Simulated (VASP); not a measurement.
# MnSb with r2SCAN + rVV10: from relaxation to properties, part 8 of 13

Aim: relax MnSb, then compute properties on the relaxed cell. The start is a cell from a database of measured crystal structures.

VASP 6.6.1, plane waves and PAW; the level of theory is named at each step.

Still holding for the runs below: The magnetic order is the lowest of the few collinear ones that converged above; longer or canted patterns were not tried. The k-mesh is coarse for a metal.

So far, moment of the cell, from the last line of the log (μB): step 2 (magnetic start: ferromagnetic) 7.32; step 8 (relaxing cell and atoms (r2SCAN + rVV10)) 7.51; step 9 (single point with fields (r2SCAN + rVV10)) 7.32.

The database entry behind the starting cell differs from later determinations by our own check (a about 0.5 % long), so it need not match the best structure at ambient conditions.

## 10. Bands along the symmetry lines (r2SCAN + rVV10)

Level of this step: r2SCAN with rVV10, spin-polarised from a ferromagnetic start; plane waves and PAW (Mn_pv, Sb) (VASP).

Levels along the symmetry lines show where the bands peak and cross; KPOINTS_OPT computes them in the converged potential.

INCAR

```
SYSTEM = MnSb
PREC = Accurate
ENCUT = 400
EDIFF = 1E-06
NELM = 100
ISMEAR = 0
SIGMA = 0.05
LREAL = .FALSE.
ALGO = Normal
METAGGA = R2SCAN
LUSE_VDW = .TRUE.
IVDW_NL = 2
BPARAM = 11.95
CPARAM = 0.0093
LASPH = .TRUE.
NBANDS = 39
ISPIN = 2
MAGMOM = 3.799 3.799 -0.184 -0.184
LMAXMIX = 4
LORBIT = 11
LWAVE = .FALSE.
LCHARG = .FALSE.
KPAR = 8
```

POSCAR

```
MnSb
1.0
    4.1275446593      0.0000000000      0.0000000000
   -2.0637723296      3.5745585302      0.0000000000
    0.0000000000      0.0000000000      5.7966836512
Mn Sb
2 2
Direct
    0.0000000000      0.0000000000      0.0000000000
    0.0000000000      0.0000000000      0.5000000000
    0.3333333333      0.6666666667      0.2500000000
    0.6666666667      0.3333333333      0.7500000000
```

KPOINTS

```
Automatic mesh
0
Gamma
8 8 5
0 0 0
```

KPOINTS_OPT

```
Line mode
16
Line-mode
Reciprocal
  0.00000000   0.00000000   0.00000000 GAMMA
  0.50000000   0.00000000   0.00000000 M

  0.50000000   0.00000000   0.00000000 M
  0.33333333   0.33333333   0.00000000 K

  0.33333333   0.33333333   0.00000000 K
  0.00000000   0.00000000   0.00000000 GAMMA

  0.00000000   0.00000000   0.00000000 GAMMA
  0.00000000   0.00000000   0.50000000 A

  0.00000000   0.00000000   0.50000000 A
  0.50000000   0.00000000   0.50000000 L

  0.50000000   0.00000000   0.50000000 L
  0.33333333   0.33333333   0.50000000 H

  0.33333333   0.33333333   0.50000000 H
  0.00000000   0.00000000   0.50000000 A

  0.50000000   0.00000000   0.50000000 L
  0.50000000   0.00000000   0.00000000 M

  0.33333333   0.33333333   0.00000000 K
  0.33333333   0.33333333   0.50000000 H
```

PAW data sets: Mn_pv and Sb (PBE family, release 64).

Command:

```bash
$ mpirun -np 8 vasp_std
```

Output:

```text
[... set-up lines as in an earlier step ...]
 entering main loop
       N       E                     dE             d eps       ncg     rms          rms(c)
Total rVV10 correction in eV:      1.0035292    45.3024011
Total rVV10 correction in eV:      1.0035292    45.3024011
Total rVV10 correction in eV:      1.0035292    45.3024011
Total rVV10 correction in eV:      1.0035292    45.3024011
Total rVV10 correction in eV:      1.0035292    45.3024011
Total rVV10 correction in eV:      1.0035292    45.3024011
Total rVV10 correction in eV:      1.0035292    45.3024011
Total rVV10 correction in eV:      1.0035292    45.3024011
DAV:   1     0.250524617509E+03    0.25052E+03   -0.16059E+04  5128   0.784E+02
DAV:   2    -0.701176682924E+02   -0.32064E+03   -0.30349E+03  4791   0.266E+02
DAV:   3    -0.878201402568E+02   -0.17702E+02   -0.17399E+02  5513   0.723E+01
DAV:   4    -0.880938570790E+02   -0.27372E+00   -0.27341E+00  5185   0.911E+00
DAV:   5    -0.881004515221E+02   -0.65944E-02   -0.65942E-02  5310   0.143E+00    0.148E+01
Total rVV10 correction in eV:      0.9651299    45.3024040
Total rVV10 correction in eV:      0.9651299    45.3024040
Total rVV10 correction in eV:      0.9651299    45.3024040
Total rVV10 correction in eV:      0.9651299    45.3024040
Total rVV10 correction in eV:      0.9651299    45.3024040
Total rVV10 correction in eV:      0.9651299    45.3024040
Total rVV10 correction in eV:      0.9651299    45.3024040
Total rVV10 correction in eV:      0.9651299    45.3024040
DAV:   6    -0.824250312512E+02    0.56754E+01   -0.18208E+01  5165   0.416E+01    0.190E+01
Total rVV10 correction in eV:      0.9782956    45.3024047
Total rVV10 correction in eV:      0.9782956    45.3024047
Total rVV10 correction in eV:      0.9782956    45.3024047
Total rVV10 correction in eV:      0.9782956    45.3024047
Total rVV10 correction in eV:      0.9782956    45.3024047
Total rVV10 correction in eV:      0.9782956    45.3024047
Total rVV10 correction in eV:      0.9782956    45.3024047
Total rVV10 correction in eV:      0.9782956    45.3024047
DAV:   7    -0.808007970079E+02    0.16242E+01   -0.37403E+00  5169   0.197E+01    0.605E+00
Total rVV10 correction in eV:      0.9772678    45.3024044
Total rVV10 correction in eV:      0.9772678    45.3024044
Total rVV10 correction in eV:      0.9772678    45.3024044
Total rVV10 correction in eV:      0.9772678    45.3024044
Total rVV10 correction in eV:      0.9772678    45.3024044
Total rVV10 correction in eV:      0.9772678    45.3024044
Total rVV10 correction in eV:      0.9772678    45.3024044
Total rVV10 correction in eV:      0.9772678    45.3024044
DAV:   8    -0.809940988737E+02   -0.19330E+00   -0.23731E-01  5315   0.303E+00    0.370E+00
Total rVV10 correction in eV:      0.9763474    45.3024043
Total rVV10 correction in eV:      0.9763474    45.3024043
Total rVV10 correction in eV:      0.9763474    45.3024043
Total rVV10 correction in eV:      0.9763474    45.3024043
Total rVV10 correction in eV:      0.9763474    45.3024043
Total rVV10 correction in eV:      0.9763474    45.3024043
Total rVV10 correction in eV:      0.9763474    45.3024043
Total rVV10 correction in eV:      0.9763474    45.3024043
DAV:   9    -0.809874315355E+02    0.66673E-02   -0.10639E-01  5219   0.210E+00    0.161E+00
Total rVV10 correction in eV:      0.9764699    45.3024043
Total rVV10 correction in eV:      0.9764699    45.3024043
Total rVV10 correction in eV:      0.9764699    45.3024043
Total rVV10 correction in eV:      0.9764699    45.3024043
Total rVV10 correction in eV:      0.9764699    45.3024043
Total rVV10 correction in eV:      0.9764699    45.3024043
Total rVV10 correction in eV:      0.9764699    45.3024043
Total rVV10 correction in eV:      0.9764699    45.3024043
DAV:  10    -0.810156167512E+02   -0.28185E-01   -0.27840E-02  5142   0.120E+00    0.574E-01
Total rVV10 correction in eV:      0.9764612    45.3024043
Total rVV10 correction in eV:      0.9764612    45.3024043
Total rVV10 correction in eV:      0.9764612    45.3024043
Total rVV10 correction in eV:      0.9764612    45.3024043
Total rVV10 correction in eV:      0.9764612    45.3024043
Total rVV10 correction in eV:      0.9764612    45.3024043
Total rVV10 correction in eV:      0.9764612    45.3024043
Total rVV10 correction in eV:      0.9764612    45.3024043
DAV:  11    -0.810178732084E+02   -0.22565E-02   -0.44973E-03  5351   0.436E-01    0.129E-01
Total rVV10 correction in eV:      0.9765415    45.3024043
Total rVV10 correction in eV:      0.9765415    45.3024043
Total rVV10 correction in eV:      0.9765415    45.3024043
Total rVV10 correction in eV:      0.9765415    45.3024043
Total rVV10 correction in eV:      0.9765415    45.3024043
Total rVV10 correction in eV:      0.9765415    45.3024043
Total rVV10 correction in eV:      0.9765415    45.3024043
Total rVV10 correction in eV:      0.9765415    45.3024043
DAV:  12    -0.810182922475E+02   -0.41904E-03   -0.65620E-04  5143   0.143E-01    0.814E-02
Total rVV10 correction in eV:      0.9766357    45.3024043
Total rVV10 correction in eV:      0.9766357    45.3024043
Total rVV10 correction in eV:      0.9766357    45.3024043
Total rVV10 correction in eV:      0.9766357    45.3024043
Total rVV10 correction in eV:      0.9766357    45.3024043
Total rVV10 correction in eV:      0.9766357    45.3024043
Total rVV10 correction in eV:      0.9766357    45.3024043
Total rVV10 correction in eV:      0.9766357    45.3024043
DAV:  13    -0.810182935052E+02   -0.12576E-05   -0.65984E-05  5401   0.507E-02    0.281E-02
Total rVV10 correction in eV:      0.9766763    45.3024043
Total rVV10 correction in eV:      0.9766763    45.3024043
Total rVV10 correction in eV:      0.9766763    45.3024043
Total rVV10 correction in eV:      0.9766763    45.3024043
Total rVV10 correction in eV:      0.9766763    45.3024043
Total rVV10 correction in eV:      0.9766763    45.3024043
Total rVV10 correction in eV:      0.9766763    45.3024043
Total rVV10 correction in eV:      0.9766763    45.3024043
DAV:  14    -0.810182974425E+02   -0.39373E-05   -0.22277E-05  5281   0.216E-02    0.159E-02
Total rVV10 correction in eV:      0.9766877    45.3024043
Total rVV10 correction in eV:      0.9766877    45.3024043
Total rVV10 correction in eV:      0.9766877    45.3024043
Total rVV10 correction in eV:      0.9766877    45.3024043
Total rVV10 correction in eV:      0.9766877    45.3024043
Total rVV10 correction in eV:      0.9766877    45.3024043
Total rVV10 correction in eV:      0.9766877    45.3024043
Total rVV10 correction in eV:      0.9766877    45.3024043
DAV:  15    -0.810183000763E+02   -0.26337E-05   -0.21195E-06  4941   0.909E-03    0.108E-02
Total rVV10 correction in eV:      0.9766976    45.3024043
Total rVV10 correction in eV:      0.9766976    45.3024043
Total rVV10 correction in eV:      0.9766976    45.3024043
Total rVV10 correction in eV:      0.9766976    45.3024043
Total rVV10 correction in eV:      0.9766976    45.3024043
Total rVV10 correction in eV:      0.9766976    45.3024043
Total rVV10 correction in eV:      0.9766976    45.3024043
Total rVV10 correction in eV:      0.9766976    45.3024043
DAV:  16    -0.810183057278E+02   -0.56516E-05   -0.41423E-07  3005   0.410E-03    0.700E-03
Total rVV10 correction in eV:      0.9767146    45.3024043
Total rVV10 correction in eV:      0.9767146    45.3024043
Total rVV10 correction in eV:      0.9767146    45.3024043
Total rVV10 correction in eV:      0.9767146    45.3024043
Total rVV10 correction in eV:      0.9767146    45.3024043
Total rVV10 correction in eV:      0.9767146    45.3024043
Total rVV10 correction in eV:      0.9767146    45.3024043
Total rVV10 correction in eV:      0.9767146    45.3024043
DAV:  17    -0.810183108014E+02   -0.50735E-05   -0.50803E-07  3323   0.353E-03    0.162E-03
Total rVV10 correction in eV:      0.9767165    45.3024043
Total rVV10 correction in eV:      0.9767165    45.3024043
Total rVV10 correction in eV:      0.9767165    45.3024043
Total rVV10 correction in eV:      0.9767165    45.3024043
Total rVV10 correction in eV:      0.9767165    45.3024043
Total rVV10 correction in eV:      0.9767165    45.3024043
Total rVV10 correction in eV:      0.9767165    45.3024043
Total rVV10 correction in eV:      0.9767165    45.3024043
DAV:  18    -0.810183115374E+02   -0.73600E-06   -0.62709E-08  2830   0.149E-03
Total rVV10 correction in eV:      0.9767164    45.3024043
Total rVV10 correction in eV:      0.9767164    45.3024043
Total rVV10 correction in eV:      0.9767164    45.3024043
Total rVV10 correction in eV:      0.9767164    45.3024043
Total rVV10 correction in eV:      0.9767164    45.3024043
Total rVV10 correction in eV:      0.9767164    45.3024043
Total rVV10 correction in eV:      0.9767164    45.3024043
Total rVV10 correction in eV:      0.9767164    45.3024043
Total rVV10 correction in eV:      0.9767166    45.3024043
Total rVV10 correction in eV:      0.9767166    45.3024043
Total rVV10 correction in eV:      0.9767166    45.3024043
Total rVV10 correction in eV:      0.9767166    45.3024043
Total rVV10 correction in eV:      0.9767166    45.3024043
Total rVV10 correction in eV:      0.9767166    45.3024043
Total rVV10 correction in eV:      0.9767166    45.3024043
Total rVV10 correction in eV:      0.9767166    45.3024043
   1 F= -.81018312E+02 E0= -.81017086E+02  d E =-.245195E-02  mag=     7.3192
 Start KPOINTS_OPT (optional k-point list driver)
k-point batch [1-30\144]
       N       E                     dE             ncg
DAV:   1    -0.242686559518E+04   -0.23413E+05     5144
DAV:   2    -0.118568094693E+05   -0.94299E+04     4794
DAV:   3    -0.123648236453E+05   -0.50801E+03     5539
DAV:   4    -0.123728602998E+05   -0.80367E+01     5328
DAV:   5    -0.123730813918E+05   -0.22109E+00     5414
DAV:   6    -0.123730918107E+05   -0.10419E-01     5647
DAV:   7    -0.123730923924E+05   -0.58172E-03     5701
DAV:   8    -0.123730924122E+05   -0.19757E-04     4600
DAV:   9    -0.123730924133E+05   -0.10938E-05     3375
DAV:  10    -0.123730924134E+05   -0.14020E-06     3222
[...]
k-point batch [121-144\144]
       N       E                     dE             ncg
DAV:   1     0.383529951499E+04   -0.26274E+05     4128
DAV:   2    -0.363285473968E+04   -0.74682E+04     3871
DAV:   3    -0.403208408984E+04   -0.39923E+03     4350
DAV:   4    -0.403830882803E+04   -0.62247E+01     4334
DAV:   5    -0.403847923154E+04   -0.17040E+00     4366
DAV:   6    -0.403848770620E+04   -0.84747E-02     4624
DAV:   7    -0.403848817830E+04   -0.47210E-03     4553
DAV:   8    -0.403848819564E+04   -0.17344E-04     3738
DAV:   9    -0.403848819645E+04   -0.80998E-06     2830
```

Elapsed: 6 min, on 8 MPI ranks of Intel Xeon Platinum 8175M at 2.50GHz (Skylake/Cascade Lake), shared host; peak memory 3.3 GiB; 48 min of CPU time.

OUTCAR, selected parts (step 10):

```text
   k-points           NKPTS =     30   k-points in BZ     NKDIM =     30   number of bands    NBANDS=     39

   NELECT =      36.0000    total number of electrons

 E-fermi :   7.8999

 k-point     3 :       0.2500    0.0000    0.0000
  band No.  band energies     occupation
    ...
     18       4.9933      1.00000
     19       5.3958      1.00000
     20       6.1706      1.00000
     21       6.7013      1.00000
     22       7.8911      0.59866
     23       9.6949      0.00000
     24      10.5921      0.00000
     25      11.8247      0.00000
     26      12.9188      0.00000
     27      13.1796      0.00000
    ...

  Total       -0.3454471     -0.3454471     -0.6411726     -0.0000000      0.0000000     -0.0000000
  in kB       -6.4714015     -6.4714015    -12.0113481     -0.0000000      0.0000000     -0.0000000
  external PRESSURE =      -8.3180504 kB  Pullay stress =       0.0000000 kB

 POSITION                                       TOTAL-FORCE (eV/Angst)
 -----------------------------------------------------------------------------------
      0.00000      0.00000      0.00000        -0.000000      0.000000     -0.000000
      0.00000      0.00000      2.89834        -0.000000      0.000000     -0.000000
     -0.00000      2.38304      1.44917        -0.000000      0.000000      0.000000
      2.06377      1.19152      4.34751         0.000000     -0.000000      0.000000
 -----------------------------------------------------------------------------------
    total drift:                               -0.000000      0.000000     -0.000000

  FREE ENERGIE OF THE ION-ELECTRON SYSTEM (eV)
  ---------------------------------------------------
  free  energy   TOTEN  =       -81.0183115374 eV

  energy  without entropy=      -81.0158595893  energy(sigma->0) =      -81.01708556

[... 18 parts as in an earlier step ...]

[... 5 further parts left out ...]
```

Spin-orbit coupling is off here; it can split and shift levels that hold much weight on Sb by tenths of an eV or more.

This step gave:

* SCF cycles: 18
* bands: 39
* pressure: -0.8318 GPa

Spin up. The electronic bands at the labelled points (eV, zero at the Fermi level; # counts the bands kept in this run):

```
          point    #12    #13    #14    #15    #16    #17   #18   #19
              Γ  -1.55   0.38   0.38   1.99   1.99   2.66  3.14  4.45
0.47 of the way  -2.35  -1.70  -1.07   0.15   1.95   2.66  4.01  5.09
              M  -2.91  -2.86  -2.48  -1.58   0.12   2.86  3.35  4.44
0.47 of the way  -2.98  -2.86  -2.40  -0.94  -0.09   1.20  2.67  4.43
              K  -2.85  -2.45  -1.21  -1.21  -0.35  -0.35  1.78  6.93
0.47 of the way  -2.91  -2.12  -1.79   0.89   0.98   1.41  3.40  5.16
              Γ  -1.55   0.38   0.38   1.99   1.99   2.66  3.14  4.45
0.47 of the way  -1.65   0.74   0.74   1.29   1.91   1.91  3.51  4.95
              A  -0.95  -0.95   1.50   1.50   1.50   1.50  4.58  4.58
0.47 of the way  -1.46  -1.46   0.21   0.21   0.54   0.54  4.01  4.01
              L  -3.18  -3.18  -0.28  -0.28   0.88   0.88  3.91  3.91
0.47 of the way  -3.04  -3.04  -1.60  -1.60   2.14   2.14  4.54  4.54
              H  -2.65  -2.65  -2.56  -2.56   2.84   2.84  5.60  5.60
0.47 of the way  -1.76  -1.76  -1.24  -1.24   1.30   1.30  5.08  5.08
              A  -0.95  -0.95   1.50   1.50   1.50   1.50  4.58  4.58
      jump to L  -3.18  -3.18  -0.28  -0.28   0.88   0.88  3.91  3.91
0.47 of the way  -3.10  -2.98  -1.55  -0.56   1.26   1.30  2.90  3.72
              M  -2.91  -2.86  -2.48  -1.58   0.12   2.86  3.35  4.44
      jump to K  -2.85  -2.45  -1.21  -1.21  -0.35  -0.35  1.78  6.93
0.53 of the way  -2.88  -2.88  -2.09  -2.09   1.35   1.35  3.44  7.07
              H  -2.65  -2.65  -2.56  -2.56   2.84   2.84  5.60  5.60
```

Of the projections kept (Mn, Sb), the largest for each band there, as a share of the weight inside these atoms' spheres; weight between the spheres isn't counted:

```
point      #12      #13      #14      #15      #16      #17      #18      #19
    Γ  Mn 0.95  Sb 0.75  Sb 0.75  Sb 0.51  Sb 0.51  Sb 0.96  Sb 0.63  Mn 0.58
    M  Mn 1.00  Mn 0.99  Sb 0.75  Mn 0.81  Mn 0.79  Sb 0.60  Mn 0.73  Sb 0.55
    K  Mn 0.99  Sb 0.62  Mn 0.64  Mn 0.64  Mn 0.65  Mn 0.65  Mn 0.89  Sb 0.60
    Γ  Mn 0.95  Sb 0.75  Sb 0.75  Sb 0.51  Sb 0.51  Sb 0.96  Sb 0.63  Mn 0.58
    A  Sb 0.57  Sb 0.57  Sb 0.58  Sb 0.58  Sb 0.58  Sb 0.58  Mn 0.58  Mn 0.58
    L  Mn 0.98  Mn 0.98  Mn 0.57  Mn 0.57  Mn 0.52  Mn 0.52  Sb 0.53  Sb 0.53
```

Spin down. Electronic bands along the path, in eV, zero at the Fermi level; # counts the bands kept in this run:

```
          point     #3     #4     #5     #6     #7    #8    #9   #10
              Γ  -2.66  -0.70   0.29   0.29   0.44  0.44  0.72  0.72
0.47 of the way  -2.67  -2.61  -1.25  -0.72  -0.47  0.94  1.10  1.43
              M  -3.26  -2.60  -2.56  -2.19  -0.84  1.09  1.25  1.35
0.47 of the way  -3.41  -3.14  -2.54  -2.35  -0.13  1.16  1.30  1.30
              K  -3.75  -2.71  -2.71  -2.60   0.25  1.11  1.21  1.21
0.47 of the way  -3.81  -2.72  -1.82  -1.25  -0.18  1.09  1.29  1.37
              Γ  -2.66  -0.70   0.29   0.29   0.44  0.44  0.72  0.72
0.47 of the way  -2.46  -0.70  -0.68  -0.68   0.58  0.58  1.32  1.42
              A  -1.77  -1.77  -1.77  -1.77   1.04  1.04  1.04  1.04
0.47 of the way  -2.02  -2.02  -1.66  -1.66   0.68  0.68  1.14  1.14
              L  -2.32  -2.32  -1.82  -1.82   0.65  0.65  1.44  1.44
0.47 of the way  -3.36  -3.36  -1.47  -1.47   0.79  0.79  1.36  1.36
              H  -4.61  -4.61  -1.36  -1.36   0.93  0.93  1.26  1.26
0.47 of the way  -2.73  -2.73  -1.50  -1.50   0.77  0.77  1.11  1.11
              A  -1.77  -1.77  -1.77  -1.77   1.04  1.04  1.04  1.04
      jump to L  -2.32  -2.32  -1.82  -1.82   0.65  0.65  1.44  1.44
0.47 of the way  -2.61  -2.47  -2.22  -1.70  -0.32  1.21  1.29  1.33
              M  -3.26  -2.60  -2.56  -2.19  -0.84  1.09  1.25  1.35
      jump to K  -3.75  -2.71  -2.71  -2.60   0.25  1.11  1.21  1.21
0.53 of the way  -4.52  -3.45  -1.82  -1.82   0.47  1.24  1.26  1.26
              H  -4.61  -4.61  -1.36  -1.36   0.93  0.93  1.26  1.26
```

Of the projections kept (Mn, Sb), the largest for each band there, as a share of the weight inside these atoms' spheres; weight between the spheres isn't counted:

```
point       #3       #4       #5       #6       #7       #8       #9      #10
    Γ  Mn 0.55  Mn 0.97  Sb 0.84  Sb 0.84  Mn 0.96  Mn 0.96  Mn 0.96  Mn 0.96
    M  Sb 0.84  Mn 0.52  Sb 0.82  Mn 0.63  Mn 0.94  Mn 0.98  Mn 0.99  Mn 1.00
    K  Sb 0.59  Sb 0.67  Sb 0.67  Sb 0.69  Mn 0.96  Mn 0.93  Mn 0.97  Mn 0.97
    Γ  Mn 0.55  Mn 0.97  Sb 0.84  Sb 0.84  Mn 0.96  Mn 0.96  Mn 0.96  Mn 0.96
    A  Mn 0.56  Mn 0.56  Mn 0.56  Mn 0.56  Mn 0.97  Mn 0.97  Mn 0.97  Mn 0.97
    L  Sb 0.56  Sb 0.56  Mn 0.56  Mn 0.56  Mn 0.94  Mn 0.94  Mn 0.98  Mn 0.98
```

At these settings, which differ from those of the relaxation, the cell is under a tension of 0.8 GPa.

(Part 8 of 13 ends here.)

[Lines on the potential files, build, host, timing and source positions are cut from VASP's logs without a mark.]

[Logs are printed without paths, hosts, clocks, repeated set-up lines and the standing remarks that a program may print on its own settings, such as how far it seeks lower states.]

[Hosts, paths, dates, database ids (printed as entryN), source tags and the programs' standing remarks are cut or masked in the printed files.]

[A measured line is paired with the nearest computed mode of its activity, which favours agreement.]

[In band tables of VASP the shares of atoms and orbitals are scaled to a sum of 1 inside the atoms' spheres.]
